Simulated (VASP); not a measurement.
# CuSe2 in VASP: notebook, part 2 of 2

VASP 6.6.1. Earlier steps stand in the parts before.

### Step 3. Work function, PBEsol+D3 (the (0 1 0) slab of CuSe2, cut from the database cell, not relaxed)

INCAR

```
  PREC = Accurate
  ENCUT = 520
  EDIFF = 1E-7
  ISMEAR = 0
  SIGMA = 0.05
  LREAL = F
  LASPH = T
  NELM = 100
  ALGO = Normal
  ISIF = 2
  LWAVE = F
  LCHARG = T
  LDIPOL = T
  IDIPOL = 3
  DIPOL = 0.5 0.5 0.500
  GGA = PS
  IVDW = 11
  LELF = T
  LVHAR = T
  LVACPOTAV = T
```

KPOINTS

```
Automatic mesh
0
Gamma
  7 6 1
```

POSCAR

```
CuSe2
1.0
    3.7468000000      0.0000000000      0.0000000000
    0.0000000000      5.0226000000      0.0000000000
    0.0000000000      0.0000000000     22.6219501400
Se Cu
6 3
Direct
    0.5000000000      0.6835000000      0.3315364040
    0.5000000000      0.3165000000      0.3945835830
    0.0000000000      0.8165000000      0.4684764105
    0.0000000000      0.1835000000      0.5315235895
    0.5000000000      0.6835000000      0.6054164170
    0.5000000000      0.3165000000      0.6684635960
    0.0000000000      0.0000000000      0.3630599935
    0.5000000000      0.5000000000      0.5000000000
    0.0000000000      0.0000000000      0.6369400065
```

Potentials or basis: VASP PAW PBE potentials, release 64 (Se, Cu).

Started as:

```bash
$ cat potpaw_PBE.64/Se/POTCAR potpaw_PBE.64/Cu/POTCAR > POTCAR
$ mpirun -np 1 vasp_std > vasp.out
```

OUTCAR:

```text
PREC = Accurate
   ENCUT = 520
   EDIFF = 1E-7
   ISMEAR = 0
   LREAL = F
   LASPH = T
   NELM = 100
   ISIF = 2
   GGA = PS
   IVDW = 11
 IVDW          = 11

 ion  position               nearest neighbor table
   1  0.500  0.684  0.332-   2 2.33   7 2.56   7 2.56
   2  0.500  0.316  0.395-   1 2.33   8 2.56   7 2.56   7 2.56
   3  0.000  0.816  0.468-   4 2.33   7 2.56   8 2.56   8 2.56
   4  0.000  0.184  0.532-   3 2.33   9 2.56   8 2.56   8 2.56
   5  0.500  0.684  0.605-   6 2.33   8 2.56   9 2.56   9 2.56
   6  0.500  0.316  0.668-   5 2.33   9 2.56   9 2.56
   7  0.000  0.000  0.363-   3 2.56   2 2.56   2 2.56   1 2.56   1 2.56
   8  0.500  0.500  0.500-   2 2.56   5 2.56   4 2.56   3 2.56   3 2.56   4 2.56
   9  0.000  0.000  0.637-   4 2.56   5 2.56   5 2.56   6 2.56   6 2.56

  LATTYP: Found a simple orthorhombic cell.
 ALAT       =     3.7468000000
 B/A-ratio  =     1.3405038967
 C/A-ratio  =     6.0376721843

  Lattice vectors:

 A1 = (   3.7468000000,   0.0000000000,   0.0000000000)
 A2 = (   0.0000000000,   5.0226000000,   0.0000000000)
 A3 = (   0.0000000000,   0.0000000000,  22.6219501400)

Analysis of symmetry for initial positions (statically):
=====================================================================
 Subroutine PRICEL returns:
 Original cell was already a primitive cell.

 Routine SETGRP: Setting up the symmetry group for a
 simple orthorhombic supercell.

 Subroutine GETGRP returns: Found  4 space group operations
 (whereof  4 operations were pure point group operations)
 out of a pool of  8 trial point group operations.

The static configuration has the point symmetry C_2h.

Analysis of symmetry for dynamics (positions and initial velocities):
=====================================================================
 Subroutine PRICEL returns:
 Original cell was already a primitive cell.

 Routine SETGRP: Setting up the symmetry group for a
 simple orthorhombic supercell.

 Subroutine GETGRP returns: Found  4 space group operations
 (whereof  4 operations were pure point group operations)
 out of a pool of  8 trial point group operations.

The dynamic configuration has the point symmetry C_2h.

 Subroutine INISYM returns: Found  4 space group operations
 (whereof  4 operations are pure point group operations),
 and found     1 'primitive' translations

----------------------------------------------------------------------------------------

                                     Primitive cell

  volume of cell :     425.7152

  direct lattice vectors                    reciprocal lattice vectors
     3.746800000  0.000000000  0.000000000     0.266894417  0.000000000  0.000000000
     0.000000000  5.022600000  0.000000000     0.000000000  0.199100068  0.000000000
     0.000000000  0.000000000 22.621950140     0.000000000  0.000000000  0.044204854

  length of vectors
     3.746800000  5.022600000 22.621950140     0.266894417  0.199100068  0.044204854

  position of ions in fractional coordinates (direct lattice)
     0.500000000  0.683500000  0.331536404
     0.500000000  0.316500000  0.394583583
     0.000000000  0.816500000  0.468476411
[... 62 lines left out ...]
  0.428571  0.500000  0.000000      2.000000
   k-points           NKPTS =     16   k-points in BZ     NKDIM =     16   number of bands    NBANDS=     41
   number of dos      NEDOS =    301   number of ions     NIONS =      9
   total plane-waves  NPLWV = 188160
   dimension x,y,z NGX =    28 NGY =   40 NGZ =  168
   dimension x,y,z NGXF=    56 NGYF=   80 NGZF=  336
   ions per type =               6   3
   NGX,Y,Z   is equivalent  to a cutoff of  12.42, 13.24, 12.35 a.u.
   NGXF,Y,Z  is equivalent  to a cutoff of  24.85, 26.48, 24.69 a.u.
 SYSTEM =  unknown system
   PREC   = accura    normal or accurate (medium, high low for compatibility)
   ISTART =      0    job   : 0-new  1-cont  2-samecut
   ICHARG =      2    charge: 1-file 2-atom 10-const
   ISPIN  =      1    spin polarized calculation?
   LNONCOLLINEAR =      F non collinear calculations
   LSORBIT =      F    spin-orbit coupling
   LASPH  =      T    aspherical Exc in radial PAW
   ENCUT  =  520.0 eV  38.22 Ry    6.18 a.u.   6.97  9.34 42.06*2*pi/ulx,y,z
   NELM   =    100;   NELMIN=  2; NELMDL= -5     # of ELM steps
   EDIFF  = 0.1E-06   stopping-criterion for ELM
   LREAL  =      F    real-space projection
   EDIFFG = 0.1E-05   stopping-criterion for IOM
   NSW    =      0    number of steps for IOM
   IBRION =     -1    ionic relax: 0-MD 1-quasi-New 2-CG
   NFREE  =      0    steps in history (QN), initial steepest desc. (CG)
   ISIF   =      2    stress and relaxation
   ISYM   =      2    0-nonsym 1-usesym 2-fastsym
   POTIM  = 0.5000    time-step for ionic-motion
   TEBEG  =    0.0;   TEEND  =   0.0 temperature during run
   PSTRESS=    0.0 pullay stress
   NELECT =      69.0000    total number of electrons
   NUPDOWN=      -1.0000    fix difference up-down
   EMIN   =  10.00;   EMAX   =-10.00  energy-range for DOS
   EFERMI =   0.00;   METHOD = LEGACY
   ISMEAR =     0;   SIGMA  =   0.05  broadening in eV -4-tet -1-fermi 0-gaus
   EFERMI_NEDOS =   21; number of points for ismear=-14 and -15
   IALGO  =     38    algorithm
   IMIX   =      4    mixing-type and parameters
     AMIX     =   0.40;   BMIX     =  1.00
     AMIX_MAG =   1.60;   BMIX_MAG =  1.00
  volume/ion in A,a.u.               =      47.30       319.21
  Fermi-wavevector in a.u.,A,eV,Ry     =   0.892589  1.686748 10.839965  0.796715
  Thomas-Fermi vector in A             =   2.014557
   LORBIT       =      0    0 simple, 1 ext, 2 COOP (PROOUT), +10 PAW based schemes
   GGA     = PS    functional components
   LHFCALC =     F    Hartree Fock is set to
   AEXX    =    0.0000 exact exchange contribution
   IVDW    =    11    specifies the selected vdW correction
   LEPSILON=     F    determine dielectric tensor
   LRPA    =     F    only Hartree local field effects (RPA)
 non-spin polarized calculation
 Gauss-broadening in eV      SIGMA  =   0.05
  energy-cutoff  :      520.00
  volume of cell :      425.72
 maximum number of plane-waves:     11498
 NGX is ok and might be reduce to    28
   NGX = 13   NGY = 19   NGZ = 85

 number of electron      69.0000000 magnetization

 dipolmoment           0.000000      0.000000     -0.000000 electrons x Angstroem

 Free energy of the ion-electron system (eV)
  ---------------------------------------------------
  ext. energy  EPLUGINS =         0.00000000
  ---------------------------------------------------
  free energy    TOTEN  =       -35.94081870 eV

  energy without entropy =      -35.93747106  energy(sigma->0) =      -35.93914488

 E-fermi :  -0.9182     XC(G=0):  -4.9254

 val. band max:       -0.9568587682   @ k =   0.1429   0.5000   0.0000
 cond. band min:      -0.8725570560   @ k =   0.4286   0.3333   0.0000
 fundamental gap:      0.0843017121
 Fermi energy:        -0.9181817831

 k-point     1 :       0.0000    0.0000    0.0000
  band No.  band energies     occupation
      1     -16.3823      2.00000
      2     -15.8906      2.00000
      3     -15.4388      2.00000
      4     -12.8120      2.00000
      5     -12.5835      2.00000
      6     -12.5743      2.00000
[... 693 lines left out ...]
     40       2.4392      0.00000
     41       2.7351      0.00000

------------------------ aborting loop because EDIFF is reached ----------------------------------------

 Edisp (eV)   -1.65451

 E8    (eV) :    -1.1035

  FORCE on cell =-STRESS in cart. coord.  units (eV):
  Direction    XX          YY          ZZ          XY          YZ          ZX
  --------------------------------------------------------------------------------------
  -------------------------------------------------------------------------------------
  Total      -7.77193    -8.26033    -1.14075     0.00000    -1.18508     0.00000
  in kB     -29.24962   -31.08771    -4.29319     0.00000    -4.46003     0.00000
  external pressure =      -21.54 kB  Pullay stress =        0.00 kB

 VOLUME and BASIS-vectors are now :
 -----------------------------------------------------------------------------
  energy-cutoff  :      520.00
  volume of cell :      425.72
      direct lattice vectors                 reciprocal lattice vectors
     3.746800000  0.000000000  0.000000000     0.266894417  0.000000000  0.000000000
     0.000000000  5.022600000  0.000000000     0.000000000  0.199100068  0.000000000
     0.000000000  0.000000000 22.621950140     0.000000000  0.000000000  0.044204854

 POSITION                                       TOTAL-FORCE (eV/Angst)
 -----------------------------------------------------------------------------------
      1.87340      3.43295      7.50000         0.000000      0.738995     -0.230990
      1.87340      1.58965      8.92625         0.000000     -0.387984     -0.484046
      0.00000      4.10095     10.59785         0.000000     -0.262356      0.171215
      0.00000      0.92165     12.02410         0.000000      0.262356     -0.171215
      1.87340      3.43295     13.69570         0.000000      0.387984      0.484046
      1.87340      1.58965     15.12195        -0.000000     -0.738995      0.230990
      0.00000      0.00000      8.21313         0.000000     -0.358848      0.792581
      1.87340      2.51130     11.31098         0.000000      0.000000     -0.000000
      0.00000      0.00000     14.40883         0.000000      0.358848     -0.792581
 -----------------------------------------------------------------------------------
    total drift:                                0.000000     -0.000000      0.000000

  FREE ENERGIE OF THE ION-ELECTRON SYSTEM (eV)
  ---------------------------------------------------
  free  energy   TOTEN  =       -37.5953241471 eV

  energy  without entropy=      -37.5919765152  energy(sigma->0) =      -37.59365033

 vacuum level on the upper side and lower side of the slab         4.021         4.021
```

Wall time 5.5 min (1 thread of Intel Xeon 6975P-C (Granite Rapids), shared host); peak memory 0.55 GiB.

What came out:

| Property | Result |
| --- | --- |
| Free energy | -37.5953 eV |
| Largest force | 0.870 eV/Å |
| Band gap on the k mesh | none (metal or under the smearing width) |
| Dispersion energy per atom | -0.184 eV |
| Work function of the upper face | 4.94 eV |
| Work function of the lower face | 4.94 eV |

Forces on the atoms (eV/Å):
```
Se   0.000  0.739 -0.231
Se   0.000 -0.388 -0.484
Se   0.000 -0.262  0.171
Se   0.000  0.262 -0.171
Se   0.000  0.388  0.484
Se   0.000 -0.739  0.231
Cu   0.000 -0.359  0.793
Cu   0.000  0.000  0.000
Cu   0.000  0.359 -0.793
```

Levels at points of the mesh, in eV from the Fermi level:
```
           k point  band 31  band 32  band 33  band 34  band 35  band 36  band 37  band 38
(0.00, 0.00, 0.00)    -1.40    -1.27    -0.21     0.98     1.04     1.20     1.24     1.35
(0.00, 0.50, 0.00)    -0.68    -0.53    -0.45    -0.20    -0.20    -0.13     1.43     1.62
```

Caveat: the PAW data sets were made with another functional, which shifts forces and pressure a little; the run has no spin polarisation.
